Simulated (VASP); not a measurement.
# Hf3ZrS8 (P-3m1) in VASP: single point with PBEsol

Aim: the single point of Hf3ZrS8 with PBEsol.

Program: VASP 6.6.1. These are calculated values, not measurements. Logs are shortened: lines on timing, memory, paths and dates and some standing lists are left out, and cuts for length are marked.

### Step 1. The cell of the first run

Symmetry: P-3m1, No. 164, trigonal system. Conventional cell: a = 7.203 Å, b = 7.203 Å, c = 5.926 Å, α = 90.00°, β = 90.00°, γ = 120.00°. Within 3.3 Å of Hf (site symmetry 2/m) lie 6 S at 2.53 Å. Within 3.4 Å of Zr (site symmetry -3m) lie 6 S at 2.55 Å. S (site symmetry m) has 2 Hf at 2.53 Å and 1 Zr at 2.55 Å within 3.3 Å. S (site symmetry 3m) has 3 Hf at 2.53 Å within 3.3 Å.

### Step 2. Single point, PBEsol

The input, INCAR:

```
SYSTEM = Hf3ZrS8
PREC     = Accurate       ! precision mode
ENCUT    = 500            ! plane-wave cutoff, eV
EDIFF    = 1E-6           ! SCF threshold, eV
ISMEAR   = 0              ! smearing method
SIGMA    = 0.02           ! smearing width, eV
LREAL    = .FALSE.        ! projectors in reciprocal space
LASPH    = .TRUE.         ! aspherical terms in the spheres
NELM     = 120            ! most SCF steps
ALGO     = Normal         ! electronic algorithm
ISIF     = 2              ! what is computed and relaxed
LWAVE    = .FALSE.        ! write WAVECAR
LCHARG   = .TRUE.         ! write CHGCAR
GGA      = PS             ! functional
LELF     = .TRUE.         ! ELF
LVHAR    = .TRUE.       
NBANDS   = 57             ! bands
GGA_COMPAT= .FALSE.
```

The input, KPOINTS:

```
Automatic mesh
0
G
  6 6 6
  0 0 0
```

The input, POSCAR:

```
Hf3ZrS8
1.0
    0.0000000000      0.0000000000     -5.9256806666
   -3.6016839507      6.2382995954      0.0000000000
    7.2033679014      0.0000000000      0.0000000000
Hf Zr S
3 1 8
Direct
    0.0000000000      0.5000000000      0.5000000000
    0.0000000000      0.0000000000      0.5000000000
    0.0000000000      0.5000000000      0.0000000000
    0.0000000000      0.0000000000      0.0000000000
    0.2449015963      0.1678439042      0.3356878084
    0.2441043278      0.6666666667      0.3333333333
    0.2449015963      0.1678439042      0.8321560958
    0.2449015963      0.6643121916      0.8321560958
    0.7550984037      0.3356878084      0.1678439042
    0.7550984037      0.8321560958      0.1678439042
    0.7558956722      0.3333333333      0.6666666667
    0.7550984037      0.8321560958      0.6643121916
```

Potentials or basis: VASP PAW PBE potentials, release 64 (Hf_pv, Zr_sv, S).

Started as:

```
cat potpaw_PBE.64/Hf_pv/POTCAR potpaw_PBE.64/Zr_sv/POTCAR potpaw_PBE.64/S/POTCAR > POTCAR
mpirun -np 1 vasp_std > vasp.out
```

OUTCAR:

```text
SYSTEM = Hf3ZrS8
   PREC = Accurate
   ENCUT = 500
   EDIFF = 1E-6
   ISMEAR = 0
   LREAL = .FALSE.
   LASPH = .TRUE.
   NELM = 120
   ISIF = 2
   GGA = PS

 ion  position               nearest neighbor table
   1  0.000  0.500  0.500-   5 2.53  12 2.53   9 2.53   8 2.53  11 2.53   6 2.53   2 3.60   4 3.60
                             2 3.60   4 3.60   3 3.60   3 3.60
   2  0.000  0.000  0.500-   5 2.53  12 2.53  10 2.53   7 2.53  11 2.53   6 2.53   1 3.60   3 3.60
                             1 3.60   3 3.60   4 3.60   4 3.60
   3  0.000  0.500  0.000-   7 2.53  10 2.53   9 2.53   8 2.53   6 2.53  11 2.53   2 3.60   4 3.60
                             4 3.60   2 3.60   1 3.60   1 3.60
   4  0.000  0.000  0.000-   8 2.55   9 2.55   7 2.55  10 2.55   5 2.55  12 2.55   1 3.60   3 3.60
                             3 3.60   1 3.60   2 3.60   2 3.60
   5  0.245  0.168  0.336-   1 2.53   2 2.53   4 2.55
   6  0.244  0.667  0.333-   2 2.53   3 2.53   1 2.53
   7  0.245  0.168  0.832-   3 2.53   2 2.53   4 2.55
   8  0.245  0.664  0.832-   3 2.53   1 2.53   4 2.55
   9  0.755  0.336  0.168-   3 2.53   1 2.53   4 2.55
  10  0.755  0.832  0.168-   3 2.53   2 2.53   4 2.55
  11  0.756  0.333  0.667-   2 2.53   3 2.53   1 2.53
  12  0.755  0.832  0.664-   1 2.53   2 2.53   4 2.55

  LATTYP: Found a hexagonal cell.
 ALAT       =     7.2033679014
 C/A-ratio  =     0.8226264086

  Lattice vectors:

 A1 = (  -3.6016839507,   6.2382995954,   0.0000000000)
 A2 = (   7.2033679014,   0.0000000000,   0.0000000000)
 A3 = (   0.0000000000,   0.0000000000,  -5.9256806666)

Analysis of symmetry for initial positions (statically):
=====================================================================
 Subroutine PRICEL returns:
 Original cell was already a primitive cell.

 Routine SETGRP: Setting up the symmetry group for a
 hexagonal supercell.

 Subroutine GETGRP returns: Found 12 space group operations
 (whereof 12 operations were pure point group operations)
 out of a pool of 24 trial point group operations.

The static configuration has the point symmetry D_3d.

Analysis of symmetry for dynamics (positions and initial velocities):
=====================================================================
 Subroutine PRICEL returns:
 Original cell was already a primitive cell.

 Routine SETGRP: Setting up the symmetry group for a
 hexagonal supercell.

 Subroutine GETGRP returns: Found 12 space group operations
 (whereof 12 operations were pure point group operations)
 out of a pool of 24 trial point group operations.

The dynamic configuration has the point symmetry D_3d.

 Subroutine INISYM returns: Found 12 space group operations
 (whereof 12 operations are pure point group operations),
 and found     1 'primitive' translations

----------------------------------------------------------------------------------------

                                     Primitive cell

  volume of cell :     266.2809

  direct lattice vectors                    reciprocal lattice vectors
     0.000000000  0.000000000 -5.925680667     0.000000000  0.000000000 -0.168756984
    -3.601683951  6.238299595  0.000000000     0.000000000  0.160300092  0.000000000
     7.203367901  0.000000000  0.000000000     0.138823952  0.080150046  0.000000000

  length of vectors
     5.925680667  7.203367901  7.203367901     0.168756984  0.160300092  0.160300092

  position of ions in fractional coordinates (direct lattice)
     0.000000000  0.500000000  0.500000000
     0.000000000  0.000000000  0.500000000
     0.000000000  0.500000000  0.000000000
     0.000000000  0.000000000  0.000000000
     0.244901596  0.167843904  0.335687808
     0.244104328  0.666666667  0.333333333
     0.244901596  0.167843904  0.832156096
     0.244901596  0.664312192  0.832156096
     0.755098404  0.335687808  0.167843904
     0.755098404  0.832156096  0.167843904
     0.755895672  0.333333333  0.666666667
     0.755098404  0.832156096  0.664312192

  ion indices of the primitive-cell ions
   primitive index   ion index
                 1           1
                 2           2
                 3           3
                 4           4
                 5           5
                 6           6
                 7           7
                 8           8
                 9           9
                10          10
                11          11
                12          12

----------------------------------------------------------------------------------------

 KPOINTS: Automatic mesh

Automatic generation of k-mesh.
 Grid dimensions read from file:
 generate k-points for:    6    6    6

 Generating k-lattice:

  Cartesian coordinates                     Fractional coordinates (reciprocal lattice)
     0.000000000  0.000000000 -0.028126164     0.166666667  0.000000000  0.000000000
     0.000000000  0.026716682  0.000000000     0.000000000  0.166666667  0.000000000
     0.023137325  0.013358341  0.000000000     0.000000000  0.000000000  0.166666667

  Length of vectors
     0.028126164  0.026716682  0.026716682

  Shift w.r.t. Gamma in fractional coordinates (k-lattice)
     0.000000000  0.000000000  0.000000000

 Subroutine IBZKPT returns following result:
 ===========================================

 Found     34 irreducible k-points:

 Following reciprocal coordinates:
            Coordinates               Weight
  0.000000  0.000000  0.000000      1.000000
  0.166667  0.000000  0.000000      2.000000
  0.333333  0.000000  0.000000      2.000000
  0.500000  0.000000  0.000000      1.000000
  0.000000  0.166667  0.000000      6.000000
  0.166667  0.166667  0.000000      6.000000
[... 16 lines left out ...]
  0.333333  0.166667  0.166667     12.000000
  0.500000  0.166667  0.166667      6.000000
 [... further k-points ...]
   k-points           NKPTS =     34   k-points in BZ     NKDIM =     34   number of bands    NBANDS=     57
   number of dos      NEDOS =    301   number of ions     NIONS =     12
   total plane-waves  NPLWV = 139968
   dimension x,y,z NGX =    48 NGY =   54 NGZ =   54
   dimension x,y,z NGXF=    96 NGYF=  108 NGZF=  108
   ions per type =               3   1   8
   NGX,Y,Z   is equivalent  to a cutoff of  13.47, 12.46, 12.46 a.u.
   NGXF,Y,Z  is equivalent  to a cutoff of  26.93, 24.93, 24.93 a.u.
 SYSTEM =  Hf3ZrS8
   PREC   = accura    normal or accurate (medium, high low for compatibility)
   ISTART =      0    job   : 0-new  1-cont  2-samecut
   ICHARG =      2    charge: 1-file 2-atom 10-const
   ISPIN  =      1    spin polarized calculation?
   LNONCOLLINEAR =      F non collinear calculations
   LSORBIT =      F    spin-orbit coupling
   LASPH  =      T    aspherical Exc in radial PAW
   ENCUT  =  500.0 eV  36.75 Ry    6.06 a.u.  10.80 13.13 13.13*2*pi/ulx,y,z
   NELM   =    120;   NELMIN=  2; NELMDL= -5     # of ELM steps
   EDIFF  = 0.1E-05   stopping-criterion for ELM
   LREAL  =      F    real-space projection
   EDIFFG = 0.1E-04   stopping-criterion for IOM
   NSW    =      0    number of steps for IOM
   IBRION =     -1    ionic relax: 0-MD 1-quasi-New 2-CG
   NFREE  =      0    steps in history (QN), initial steepest desc. (CG)
   ISIF   =      2    stress and relaxation
   ISYM   =      2    0-nonsym 1-usesym 2-fastsym
   POTIM  = 0.5000    time-step for ionic-motion
   TEBEG  =    0.0;   TEEND  =   0.0 temperature during run
   PSTRESS=    0.0 pullay stress
   NELECT =      90.0000    total number of electrons
   NUPDOWN=      -1.0000    fix difference up-down
   EMIN   =  10.00;   EMAX   =-10.00  energy-range for DOS
   EFERMI =   0.00;   METHOD = LEGACY
   ISMEAR =     0;   SIGMA  =   0.02  broadening in eV -4-tet -1-fermi 0-gaus
   EFERMI_NEDOS =   21; number of points for ismear=-14 and -15
   IALGO  =     38    algorithm
   IMIX   =      4    mixing-type and parameters
     AMIX     =   0.40;   BMIX     =  1.00
     AMIX_MAG =   1.60;   BMIX_MAG =  1.00
  volume/ion in A,a.u.               =      22.19       149.75
  Fermi-wavevector in a.u.,A,eV,Ry     =   1.140361  2.154970 17.693328  1.300423
  Thomas-Fermi vector in A             =   2.277063
   LORBIT       =      0    0 simple, 1 ext, 2 COOP (PROOUT), +10 PAW based schemes
   GGA     = PS    functional components
   LHFCALC =     F    Hartree Fock is set to
   AEXX    =    0.0000 exact exchange contribution
   IVDW    =     0    specifies the selected vdW correction
   LEPSILON=     F    determine dielectric tensor
   LRPA    =     F    only Hartree local field effects (RPA)
 non-spin polarized calculation
 Gauss-broadening in eV      SIGMA  =   0.02
  energy-cutoff  :      500.00
  volume of cell :      266.28
 maximum number of plane-waves:      6790
 NGX is ok and might be reduce to    48
   NGX = 21   NGY = 27   NGZ = 27

 number of electron      90.0000004 magnetization

 Free energy of the ion-electron system (eV)
  ---------------------------------------------------
  ext. energy  EPLUGINS =         0.00000000
  ---------------------------------------------------
  free energy    TOTEN  =       -94.75144478 eV

  energy without entropy =      -94.75144478  energy(sigma->0) =      -94.75144478

 E-fermi :   3.7059     XC(G=0):  -9.8564

 val. band max:        3.6177378711   @ k =   0.0000   0.1667   0.0000
 cond. band min:       4.4931815827   @ k =   0.5000   0.0000   0.0000
 fundamental gap:      0.8754437116
 Fermi energy:         3.7059252471

 k-point     1 :       0.0000    0.0000    0.0000
  band No.  band energies     occupation
      1     -45.1744      2.00000
      2     -27.0828      2.00000
      3     -27.0182      2.00000
      4     -27.0182      2.00000
      5     -26.9765      2.00000
      6     -26.9445      2.00000
[... 49 lines left out ...]
     56       7.7751      0.00000
     57       7.7751      0.00000

 k-point     2 :       0.1667    0.0000    0.0000
  band No.  band energies     occupation
      1     -45.1744      2.00000
      2     -27.0828      2.00000
      3     -27.0182      2.00000
      4     -27.0182      2.00000
      5     -26.9765      2.00000
      6     -26.9445      2.00000
[... 1314 lines left out ...]
      1     -45.1744      2.00000
      2     -27.0562      2.00000
      3     -27.0122      2.00000
      4     -26.9959      2.00000
      5     -26.9712      2.00000
      6     -26.9504      2.00000
[... 49 lines left out ...]
     56       7.6661      0.00000
     57       7.6868      0.00000

 [... further k-points ...]
[... 5 lines left out ...]
  --------------------------------------------------------------------------------------
  -------------------------------------------------------------------------------------
  Total       -0.6159660     -0.6159660     -0.4328577      0.0000000     -0.0000000     -0.0000000
  in kB       -3.7061866     -3.7061866     -2.6044475      0.0000000     -0.0000000     -0.0000000
  external PRESSURE =      -3.3389403 kB  Pullay stress =       0.0000000 kB

 VOLUME and BASIS-vectors are now :
 -----------------------------------------------------------------------------
  energy-cutoff  :      500.00
  volume of cell :      266.28
      direct lattice vectors                 reciprocal lattice vectors
     0.000000000  0.000000000 -5.925680667     0.000000000  0.000000000 -0.168756984
    -3.601683951  6.238299595  0.000000000     0.000000000  0.160300092  0.000000000
     7.203367901  0.000000000  0.000000000     0.138823952  0.080150046  0.000000000

 POSITION                                       TOTAL-FORCE (eV/Angst)
 -----------------------------------------------------------------------------------
      1.80084      3.11915      0.00000         0.000000      0.000000     -0.000000
      3.60168      0.00000      0.00000         0.000000      0.000000     -0.000000
     -1.80084      3.11915      0.00000         0.000000      0.000000     -0.000000
      0.00000      0.00000      0.00000         0.000000      0.000000     -0.000000
      1.81356      1.04706     -1.45121         0.031778      0.018347      0.029224
     -0.00000      4.15887     -1.44648         0.000000      0.000000      0.049243
      5.38981      1.04706     -1.45121        -0.031778      0.018347      0.029224
      3.60168      4.14418     -1.45121         0.000000     -0.036694      0.029224
     -0.00000      2.09412     -4.47447         0.000000      0.036694     -0.029224
     -1.78812      5.19124     -4.47447         0.031778     -0.018347     -0.029224
      3.60168      2.07943     -4.47920        -0.000000      0.000000     -0.049243
      1.78812      5.19124     -4.47447        -0.031778     -0.018347     -0.029224
 -----------------------------------------------------------------------------------
    total drift:                                0.000000      0.000000     -0.000000

  FREE ENERGIE OF THE ION-ELECTRON SYSTEM (eV)
  ---------------------------------------------------
  free  energy   TOTEN  =       -94.7514447759 eV

  energy  without entropy=      -94.7514447759  energy(sigma->0) =      -94.75144478
```

Wall time 4.5 min (1 thread of Intel Xeon 6975P-C (Granite Rapids), shared host); peak memory 0.62 GiB.

What came out:

| Property | Result |
| --- | --- |
| Free energy | -94.7514 eV |
| Pressure | -0.3 GPa |
| Largest force | 0.049 eV/Å |
| Band gap on the k mesh | 0.88 eV (least direct gap 1.03 eV) |

Forces in eV/Å, atoms in the order of the input:
```
Hf   0.000  0.000  0.000
Hf   0.000  0.000  0.000
Hf   0.000  0.000  0.000
Zr   0.000  0.000  0.000
S    0.032  0.018  0.029
S    0.000  0.000  0.049
S   -0.032  0.018  0.029
S    0.000 -0.037  0.029
S    0.000  0.037 -0.029
S    0.032 -0.018 -0.029
S    0.000  0.000 -0.049
S   -0.032 -0.018 -0.029
```

Stress tensor (GPa, compression positive):
```
-0.37  0.00  0.00
 0.00 -0.37  0.00
 0.00  0.00 -0.26
```

Levels at points of the mesh, in eV from the valence-band top:
```tsv
k point	band 41	band 42	band 43	band 44	band 45	band 46	band 47	band 48	band 49	band 50
(0.00, 0.00, 0.00)	-1.23	-1.23	-0.03	-0.02	-0.02	1.05	1.05	1.15	1.85	1.85
(0.50, 0.00, 0.00)	-0.89	-0.89	-0.89	-0.15	-0.15	0.88	0.88	0.92	1.81	1.81
(0.00, 0.50, 0.00)	-1.28	-1.02	-1.00	-0.49	-0.48	1.41	1.56	2.22	2.47	2.80
(0.50, 0.50, 0.00)	-1.33	-1.01	-0.98	-0.88	-0.84	1.33	1.48	2.28	2.47	2.52
```

Caveat: the PAW data sets were made with another functional, which shifts forces and pressure a little; spin-orbit coupling is left out, which moves the levels of the heavy elements; this functional lacks dispersion, which binds the layers, so the pressure and a relaxed spacing across them are unreliable. A k mesh can miss the band edges.
